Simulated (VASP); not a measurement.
# TiTe2 with r2SCAN + D4: from relaxation to properties, part 3 of 4

Wanted: the relaxed cell of TiTe2 and its properties. The cell is invented: it takes the structure of COD entry 1537865, TiS2 (space group 164 there), with some of its atoms replaced by other elements, volume scaled by an estimate. It may not be a known or stable phase. The atoms of the start are displaced at random from the sites of a P-3m1 cell.

VASP 6.6.1, plane waves and PAW; the level of theory is named at each step.

Still holding for the runs below: This run has no spin polarisation, although Ti can carry a moment.

So far. Step 3 (Relaxing cell and atoms (r2SCAN + D4)): It ends with a largest force of 0.009 eV/Å and a pressure of -0.02 GPa. Step 4 (Density, ELF and potential (r2SCAN + D4)): The pressure is 0.09 GPa and the largest force 0.027 eV/Å.

## 5. Bands along the symmetry lines (r2SCAN + D4)

Level of this step: r2SCAN with D4, no spin polarisation; plane waves and PAW (Te, Ti_sv); invented cell (VASP).

Levels along the symmetry lines show where the bands peak and cross; KPOINTS_OPT computes them in the converged potential.

The input, INCAR:

```
SYSTEM = TiTe2
PREC = Accurate
ENCUT = 400
EDIFF = 1E-06
NELM = 100
ISMEAR = 0
SIGMA = 0.05
LREAL = .FALSE.
ALGO = Normal
METAGGA = R2SCAN
IVDW = 13
VDW_S6 = 1
VDW_S8 = 0.6018749
VDW_A1 = 0.51559235
VDW_A2 = 5.77342911
LASPH = .TRUE.
NBANDS = 25
LORBIT = 11
LWAVE = .FALSE.
LCHARG = .FALSE.
```

The input, POSCAR:

```
TiTe2
1.0
    3.8009121500      0.0000000000      0.0000000000
   -1.9004560700      3.2916864800      0.0000000000
    0.0000000000      0.0000000000      6.5566842500
Te Ti
2 1
Direct
    0.6666666670      0.3333333330      0.7436600680
    0.3333333330      0.6666666670      0.2563399320
    0.0000000000      0.0000000000      0.0000000000
```

The input, KPOINTS:

```
Automatic mesh
0
Gamma
7 7 4
0 0 0
```

The input, KPOINTS_OPT:

```
Line mode
16
Line-mode
Reciprocal
  0.00000000   0.00000000   0.00000000 GAMMA
  0.50000000   0.00000000   0.00000000 M

  0.50000000   0.00000000   0.00000000 M
  0.33333333   0.33333333   0.00000000 K

  0.33333333   0.33333333   0.00000000 K
  0.00000000   0.00000000   0.00000000 GAMMA

  0.00000000   0.00000000   0.00000000 GAMMA
  0.00000000   0.00000000   0.50000000 A

  0.00000000   0.00000000   0.50000000 A
  0.50000000   0.00000000   0.50000000 L

  0.50000000   0.00000000   0.50000000 L
  0.33333333   0.33333333   0.50000000 H

  0.33333333   0.33333333   0.50000000 H
  0.00000000   0.00000000   0.50000000 A

  0.50000000   0.00000000   0.50000000 L
  0.50000000   0.00000000   0.00000000 M

  0.33333333   0.33333333   0.00000000 K
  0.33333333   0.33333333   0.50000000 H
```

The projector-augmented-wave data sets are Te and Ti_sv (PBE family, release 64).

Started as:

```console
mpirun -np 1 vasp_std
```

The log of the run:

```text
[... set-up lines as in an earlier step ...]
 entering main loop
       N       E                     dE             d eps       ncg     rms          rms(c)
DAV:   1     0.111627219616E+03    0.11163E+03   -0.91925E+03  1400   0.765E+02
DAV:   2    -0.600420574203E+02   -0.17167E+03   -0.16380E+03  1537   0.225E+02
DAV:   3    -0.727567634972E+02   -0.12715E+02   -0.12507E+02  1981   0.634E+01
DAV:   4    -0.731857905805E+02   -0.42903E+00   -0.42785E+00  1726   0.111E+01
DAV:   5    -0.731985296234E+02   -0.12739E-01   -0.12737E-01  1830   0.199E+00    0.125E+01
DAV:   6    -0.675416112590E+02    0.56569E+01   -0.22787E+01  1509   0.342E+01    0.111E+01
DAV:   7    -0.664978927260E+02    0.10437E+01   -0.19601E+01  1704   0.200E+01    0.556E+00
DAV:   8    -0.662760585858E+02    0.22183E+00   -0.18650E+00  1979   0.628E+00    0.224E+00
DAV:   9    -0.663081399583E+02   -0.32081E-01   -0.11021E-01  1635   0.234E+00    0.146E+00
DAV:  10    -0.662763059083E+02    0.31834E-01   -0.23711E-01  1543   0.278E+00    0.467E-01
DAV:  11    -0.662769530892E+02   -0.64718E-03   -0.60320E-03  1608   0.446E-01    0.247E-01
DAV:  12    -0.662767555549E+02    0.19753E-03   -0.39304E-04  1676   0.137E-01    0.202E-01
DAV:  13    -0.662766764775E+02    0.79077E-04   -0.73804E-04  1694   0.180E-01    0.249E-02
DAV:  14    -0.662766806536E+02   -0.41761E-05   -0.28996E-05  1619   0.344E-02    0.205E-02
DAV:  15    -0.662766822345E+02   -0.15809E-05   -0.12094E-06  1423   0.741E-03    0.135E-02
DAV:  16    -0.662766827145E+02   -0.47997E-06   -0.35485E-06  1261   0.123E-02
   1 F= -.66688340E+02 E0= -.66687526E+02  d E =-.162841E-02
 Start KPOINTS_OPT (optional k-point list driver)
k-point batch [1-28\144]
       N       E                     dE             ncg
DAV:   1    -0.180873632350E+04   -0.15637E+05     1408
DAV:   2    -0.666532167447E+04   -0.48566E+04     1539
DAV:   3    -0.702887511265E+04   -0.36355E+03     1975
DAV:   4    -0.703991472516E+04   -0.11040E+02     1636
DAV:   5    -0.704030770640E+04   -0.39298E+00     1830
DAV:   6    -0.704031930366E+04   -0.11597E-01     1716
DAV:   7    -0.704031978856E+04   -0.48490E-03     1820
DAV:   8    -0.704031980840E+04   -0.19841E-04     1506
DAV:   9    -0.704031980930E+04   -0.90016E-06     1284
[...]
k-point batch [141-144\144]
       N       E                     dE             ncg
DAV:   1     0.168198770265E+05   -0.34268E+04      200
DAV:   2     0.161324724662E+05   -0.68740E+03      240
DAV:   3     0.160858498491E+05   -0.46623E+02      269
DAV:   4     0.160846131025E+05   -0.12367E+01      215
DAV:   5     0.160845754647E+05   -0.37638E-01      255
DAV:   6     0.160845742034E+05   -0.12613E-02      231
DAV:   7     0.160845741506E+05   -0.52805E-04      246
DAV:   8     0.160845741481E+05   -0.25328E-05      238
DAV:   9     0.160845741480E+05   -0.10541E-06      149
```

Run time: 8.3 min. Hardware: 1 MPI rank of Intel Xeon Platinum 8259CL at 2.50GHz (Skylake/Cascade Lake), shared host; peak memory 0.21 GiB.

Parts of OUTCAR (step 5):

```text
   k-points           NKPTS =     28   k-points in BZ     NKDIM =     28   number of bands    NBANDS=     25

   NELECT =      24.0000    total number of electrons

 E-fermi :   6.6079

 k-point     1 :       0.0000    0.0000    0.0000
  band No.  band energies     occupation
    ...
      5      -6.3652      2.00000
      6      -4.8419      2.00000
      7       1.1768      2.00000
      8       4.5209      2.00000
      9       4.5209      2.00000
     10       6.8896      0.00000
     11       6.9327      0.00000
     12       6.9328      0.00000
     13       7.0587      0.00000
     14       7.4170      0.00000
    ...

  DFT-D4 for vdW energy calculation

  Edisp (eV):   -0.41166

  Total       0.03371     0.03371     0.09676     0.00000    -0.00000    -0.00000
  in kB       0.65832     0.65832     1.88988     0.00000    -0.00000    -0.00000
  external pressure =        1.07 kB  Pullay stress =        0.00 kB

 POSITION                                       TOTAL-FORCE (eV/Angst)
 -----------------------------------------------------------------------------------
      1.90046      1.09723      4.87594        -0.000000      0.000000     -0.025969
      0.00000      2.19446      1.68074         0.000000     -0.000000      0.025969
      0.00000      0.00000      0.00000        -0.000000      0.000000     -0.000000
 -----------------------------------------------------------------------------------
    total drift:                               -0.000000      0.000000      0.000000

  FREE ENERGIE OF THE ION-ELECTRON SYSTEM (eV)
  ---------------------------------------------------
  free  energy   TOTEN  =       -66.6883400834 eV

  energy  without entropy=      -66.6867116716  energy(sigma->0) =      -66.68752588

[... 7 parts as in an earlier step ...]

[... 9 further parts left out ...]
```

Spin-orbit coupling is off here; with elements this heavy it splits and shifts levels by tenths of an eV or more.

This step gave:

| Property | Result |
| --- | --- |
| SCF cycles | 16 |
| bands | 25 |
| pressure | 0.1069 GPa |

Electronic bands along the path, in eV, zero at the Fermi level; # counts the bands kept:

| point | #3 | #4 | #5 | #6 | #7 | #8 | #9 | #10 |
| --- | --- | --- | --- | --- | --- | --- | --- | --- |
| Γ | -2.09 | 0.28 | 0.33 | 0.33 | 0.45 | 0.81 | 0.81 | 3.09 |
| 0.47 of the way | -2.45 | -2.05 | -0.82 | -0.58 | 0.23 | 1.21 | 1.24 | 2.77 |
| M | -2.91 | -2.64 | -2.15 | -1.42 | 0.04 | 1.11 | 1.49 | 2.45 |
| 0.53 of the way | -2.95 | -2.90 | -2.51 | -2.33 | 0.80 | 1.18 | 1.43 | 2.29 |
| K | -3.94 | -2.67 | -2.59 | -2.59 | 0.98 | 1.40 | 1.40 | 2.01 |
| 0.47 of the way | -3.27 | -2.37 | -1.89 | -0.98 | 0.48 | 1.36 | 1.41 | 2.08 |
| Γ | -2.09 | 0.28 | 0.33 | 0.33 | 0.45 | 0.81 | 0.81 | 3.09 |
| 0.47 of the way | -2.06 | -1.05 | 0.32 | 0.32 | 0.69 | 0.69 | 0.96 | 3.25 |
| A | -2.03 | -2.03 | 0.32 | 0.32 | 0.55 | 0.55 | 1.09 | 3.45 |
| 0.47 of the way | -2.35 | -2.06 | -1.58 | -0.79 | 0.31 | 1.35 | 1.61 | 2.16 |
| L | -2.68 | -2.37 | -1.29 | -0.99 | -0.23 | 1.10 | 1.46 | 2.63 |
| 0.47 of the way | -2.85 | -2.75 | -1.98 | -1.60 | 0.38 | 1.17 | 1.35 | 2.33 |
| H | -4.05 | -3.40 | -2.02 | -2.02 | 0.99 | 1.05 | 1.05 | 2.85 |
| 0.53 of the way | -2.48 | -1.99 | -1.67 | -1.52 | 0.63 | 1.07 | 1.69 | 2.24 |
| A | -2.03 | -2.03 | 0.32 | 0.32 | 0.55 | 0.55 | 1.09 | 3.45 |
| jump to L | -2.68 | -2.37 | -1.29 | -0.99 | -0.23 | 1.10 | 1.46 | 2.63 |
| 0.47 of the way | -2.82 | -2.29 | -1.85 | -1.17 | -0.05 | 1.11 | 1.48 | 2.90 |
| M | -2.91 | -2.64 | -2.15 | -1.42 | 0.04 | 1.11 | 1.49 | 2.45 |
| jump to K | -3.94 | -2.67 | -2.59 | -2.59 | 0.98 | 1.40 | 1.40 | 2.01 |
| 0.53 of the way | -4.18 | -3.02 | -2.25 | -2.25 | 0.99 | 1.17 | 1.17 | 2.46 |
| H | -4.05 | -3.40 | -2.02 | -2.02 | 0.99 | 1.05 | 1.05 | 2.85 |

Of the projections kept (Te, Ti), the largest for each band there; the rest of the weight can lie on other orbitals:

| point | #3 | #4 | #5 | #6 | #7 | #8 | #9 | #10 |
| --- | --- | --- | --- | --- | --- | --- | --- | --- |
| Γ | Ti 0.60 | Te 0.97 | Ti 0.98 | Ti 0.98 | Ti 0.94 | Te 0.97 | Te 0.97 | Ti 0.54 |
| M | Te 0.92 | Te 0.57 | Ti 0.55 | Te 0.92 | Ti 0.85 | Ti 1.00 | Ti 0.98 | Ti 0.85 |
| K | Te 0.71 | Te 0.89 | Te 0.72 | Te 0.72 | Ti 0.97 | Ti 0.90 | Ti 0.90 | Ti 0.87 |
| Γ | Ti 0.60 | Te 0.97 | Ti 0.98 | Ti 0.98 | Ti 0.94 | Te 0.97 | Te 0.97 | Ti 0.54 |
| A | Ti 0.61 | Ti 0.61 | Ti 0.98 | Ti 0.98 | Te 0.97 | Te 0.97 | Ti 0.85 | Ti 0.53 |
| L | Te 0.58 | Te 0.50 | Te 0.92 | Te 0.91 | Ti 0.92 | Ti 1.00 | Ti 0.98 | Ti 0.70 |

There is no gap at this level.

## 6. Total and projected DOS (r2SCAN + D4)

A density of states needs more k-points than a total energy; ISMEAR = -5 takes tetrahedra, and LORBIT projects the states on the PAW spheres. The mesh is finer than in the run before.

INCAR: that of step 5 with these lines changed.

```diff
@@ -5,3 +5,3 @@
 NELM = 100
-ISMEAR = 0
+ISMEAR = -5
 SIGMA = 0.05
@@ -20 +20,2 @@
 LCHARG = .FALSE.
+NEDOS = 2001
```

POSCAR is that of step 5.

The input, KPOINTS:

```
Automatic mesh
0
Gamma
10 10 5
0 0 0
```

Started as:

```console
mpirun -np 1 vasp_std
```

The log of the run:

```text
[... set-up lines as in an earlier step ...]
 entering main loop
       N       E                     dE             d eps       ncg     rms          rms(c)
DAV:   1     0.116770023025E+03    0.11677E+03   -0.90816E+03  2900   0.758E+02
DAV:   2    -0.596769929071E+02   -0.17645E+03   -0.16880E+03  3179   0.229E+02
DAV:   3    -0.727788055028E+02   -0.13102E+02   -0.12884E+02  4103   0.638E+01
DAV:   4    -0.731938911109E+02   -0.41509E+00   -0.41391E+00  3583   0.109E+01
DAV:   5    -0.732076061933E+02   -0.13715E-01   -0.13713E-01  3822   0.201E+00    0.125E+01
DAV:   6    -0.675260713109E+02    0.56815E+01   -0.22686E+01  3080   0.342E+01    0.111E+01
DAV:   7    -0.665059297354E+02    0.10201E+01   -0.20500E+01  3527   0.200E+01    0.568E+00
DAV:   8    -0.662736096872E+02    0.23232E+00   -0.22011E+00  4075   0.645E+00    0.232E+00
DAV:   9    -0.663091788432E+02   -0.35569E-01   -0.11879E-01  3335   0.242E+00    0.154E+00
DAV:  10    -0.662728129059E+02    0.36366E-01   -0.28640E-01  3118   0.292E+00    0.544E-01
DAV:  11    -0.662731371902E+02   -0.32428E-03   -0.83907E-03  3235   0.496E-01    0.294E-01
DAV:  12    -0.662729696013E+02    0.16759E-03   -0.48386E-04  3445   0.153E-01    0.235E-01
DAV:  13    -0.662731145894E+02   -0.14499E-03   -0.19097E-03  3609   0.261E-01    0.340E-02
DAV:  14    -0.662730367507E+02    0.77839E-04   -0.11526E-04  3129   0.627E-02    0.230E-02
DAV:  15    -0.662730523237E+02   -0.15573E-04   -0.56896E-06  3479   0.135E-02    0.153E-02
DAV:  16    -0.662730607717E+02   -0.84480E-05   -0.17606E-06  2549   0.917E-03    0.402E-03
DAV:  17    -0.662730683897E+02   -0.76180E-05   -0.98031E-07  1653   0.470E-03    0.907E-04
DAV:  18    -0.662730674272E+02    0.96257E-06   -0.57873E-08  1516   0.176E-03
   1 F= -.66684725E+02 E0= -.66684725E+02  d E =0.000000E+00
 -----------------------------------------------------------------------------
|                                                                             |
|           W    W    AA    RRRRR   N    N  II  N    N   GGGG   !!!           |
|           W    W   A  A   R    R  NN   N  II  NN   N  G    G  !!!           |
|           W    W  A    A  R    R  N N  N  II  N N  N  G       !!!           |
|           W WW W  AAAAAA  RRRRR   N  N N  II  N  N N  G  GGG   !            |
|           WW  WW  A    A  R   R   N   NN  II  N   NN  G    G                |
|           W    W  A    A  R    R  N    N  II  N    N   GGGG   !!!           |
|                                                                             |
|     Tetrahedron method does not include variations of the Fermi             |
|     occupations, so forces and stress will be inaccurate. We suggest        |
|     using a different smearing scheme ISMEAR = 1 or 2 for metals in         |
|     relaxations.                                                            |
|                                                                             |
 -----------------------------------------------------------------------------
```

It took 6 min on 1 MPI rank; peak memory 0.23 GiB.

From OUTCAR (step 6):

```text
   k-points           NKPTS =     58   k-points in BZ     NKDIM =     58   number of bands    NBANDS=     25

   NELECT =      24.0000    total number of electrons

 E-fermi :   6.6077

 k-point     1 :       0.0000    0.0000    0.0000
  band No.  band energies     occupation
    ...
      6      -4.8354      2.00000
      7       1.1858      2.00000
      8       4.5085      2.00000
      9       4.5085      2.00000
     10       6.9002      1.61786
     11       6.9060      0.37033
     12       6.9060     -0.14114
     13       7.0428      0.00000
     14       7.4208      0.00000
     15       7.4208      0.00000
    ...

  DFT-D4 for vdW energy calculation

  Edisp (eV):   -0.41166

  Total       0.10240     0.10240     0.30334     0.00000     0.00000     0.00000
  in kB       1.99999     1.99999     5.92451     0.00000     0.00000     0.00000
  external pressure =        3.31 kB  Pullay stress =        0.00 kB

 POSITION                                       TOTAL-FORCE (eV/Angst)
 -----------------------------------------------------------------------------------
      1.90046      1.09723      4.87594        -0.000000      0.000000     -0.033197
      0.00000      2.19446      1.68074         0.000000     -0.000000      0.033197
      0.00000      0.00000      0.00000        -0.000000      0.000000      0.000000
 -----------------------------------------------------------------------------------
    total drift:                               -0.000000      0.000000      0.000000

  FREE ENERGIE OF THE ION-ELECTRON SYSTEM (eV)
  ---------------------------------------------------
  free  energy   TOTEN  =       -66.6847247961 eV

  energy  without entropy=      -66.6847247961  energy(sigma->0) =      -66.68472480

[... 6 parts as in an earlier step ...]

[... 10 further parts left out ...]
```

With tetrahedra the forces and stress of a metal are not exact derivatives of the energy.

Numbers from this step:

```yaml
scf_cycles: 18
irreducible_k_points: 58
free_energy_toten: -66.6847 eV
pressure: 0.3308 GPa
dos_at_the_fermi_level: 1.044 states/eV/cell
```

The density of states has structure finer than the step of the table below, so its rows give means over 0.5 eV, whole bins alone (the curve runs from -12.0 to 4.38 eV). Peaks (eV: height): total -10.95: 7.25, -2.08: 6.93, 1.11: 13.9, 1.39: 9.94; Ti d 0.51: 3.91, 1.11: 10.6, 1.39: 7.50, 3.01: 2.19; Te p -4.54: 1.25, -4.38: 1.27, -2.80: 1.46, -2.08: 2.16; Te s -11.20: 3.41, -10.95: 4.98.

States under -12.0 eV and over 4.4 eV are left out. Density of states against energy, zero at the Fermi level; means over each step; values in states/eV/cell:

```csv
energy (eV),total,Ti d,Te p,Te s
-11.5,2.33,0.0186,0.0142,1.51
-11.0,4.01,0.0694,0.0185,2.73
-10.5,0,0,0,0
-10.0,0,0,0,0
-9.5,0,0,0,0
-9.0,0,0,0,0
-8.5,0,0,0,0
-8.0,0,0,0,0
-7.5,0,0,0,0
-7.0,0,0,0,0
-6.5,0,0,0,0
-6.0,0,0,0,0
-5.5,0.0278,0.00114,0.00845,3.2e-4
-5.0,1.24,0.0577,0.385,0.0156
-4.5,3.02,0.153,0.974,0.0484
-4.0,2.27,0.152,0.748,0.0558
-3.5,1.35,0.124,0.446,0.0339
-3.0,2.92,0.362,0.995,0.0368
-2.5,3.72,0.815,1.24,0.0296
-2.0,4.15,0.932,1.42,0.0475
-1.5,2.72,0.372,1.05,0.0358
-1.0,1.53,0.254,0.585,0.0154
-0.5,0.774,0.192,0.270,0.00664
0.0,1.14,0.625,0.147,0.00863
0.5,2.85,1.87,0.206,0.0198
1.0,4.37,3.05,0.428,0.0146
1.5,3.94,2.87,0.345,0.0139
2.0,1.36,0.814,0.155,0.0271
2.5,3.26,1.77,0.537,0.0490
3.0,3.27,1.75,0.685,0.0392
3.5,0.111,0.0615,0.0241,0.00147
4.0,0,0,0,0
```

The finer mesh and the other smearing move the Fermi level by -0.00 eV from the 7×7×4 run, a small shift, which tests the Fermi level alone. Of the states within 0.3 eV of the Fermi level, the largest shares in the PAW spheres are Ti d 55 % and Te p 13 %. The rest lies in smaller channels or between the spheres.

## 7. Band structure (r2SCAN)

This step: r2SCAN, no spin polarisation; plane waves and PAW (Te, Ti_sv); invented cell (VASP 6.6.1).

Levels along the symmetry lines show where the bands peak and cross; KPOINTS_OPT computes them in the converged potential.

The input, INCAR:

```
SYSTEM = TiTe2
PREC = Accurate
ENCUT = 400
EDIFF = 1E-06
NELM = 100
ISMEAR = 0
SIGMA = 0.05
LREAL = .FALSE.
ALGO = Normal
METAGGA = R2SCAN
LASPH = .TRUE.
NBANDS = 25
LORBIT = 11
LWAVE = .FALSE.
LCHARG = .FALSE.
```

POSCAR is that of step 6.

The input, KPOINTS:

```
Automatic mesh
0
Gamma
7 7 4
0 0 0
```

KPOINTS_OPT is that of step 5.

Started as:

```console
mpirun -np 1 vasp_std
```

The log of the run:

```text
[... set-up lines as in an earlier step ...]
 entering main loop
       N       E                     dE             d eps       ncg     rms          rms(c)
[... 16 cycles as in an earlier step ...]
   1 F= -.66276683E+02 E0= -.66275869E+02  d E =-.162841E-02
 Start KPOINTS_OPT (optional k-point list driver)
k-point batch [1-28\144]
       N       E                     dE             ncg
[... 9 cycles as in an earlier step ...]
[...]
k-point batch [141-144\144]
       N       E                     dE             ncg
[... 9 cycles as in an earlier step ...]
```

The job ended after 8.7 min (1 MPI rank; peak memory 0.21 GiB).

(Part 3 of 4 ends here.)

[Lines on the potential files, build, host, timing and source positions are cut from VASP's logs without a mark.]

[Logs are printed without paths, hosts, clocks, repeated set-up lines and the standing remarks that a program may print on its own settings, such as how far it seeks lower states.]

[Hosts, paths, dates, database ids (printed as entryN), source tags and the programs' standing remarks are cut or masked in the printed files.]

[A measured line is paired with the nearest computed mode of its activity, which favours agreement.]

[In band tables of VASP the shares of atoms and orbitals are scaled to a sum of 1 inside the atoms' spheres.]
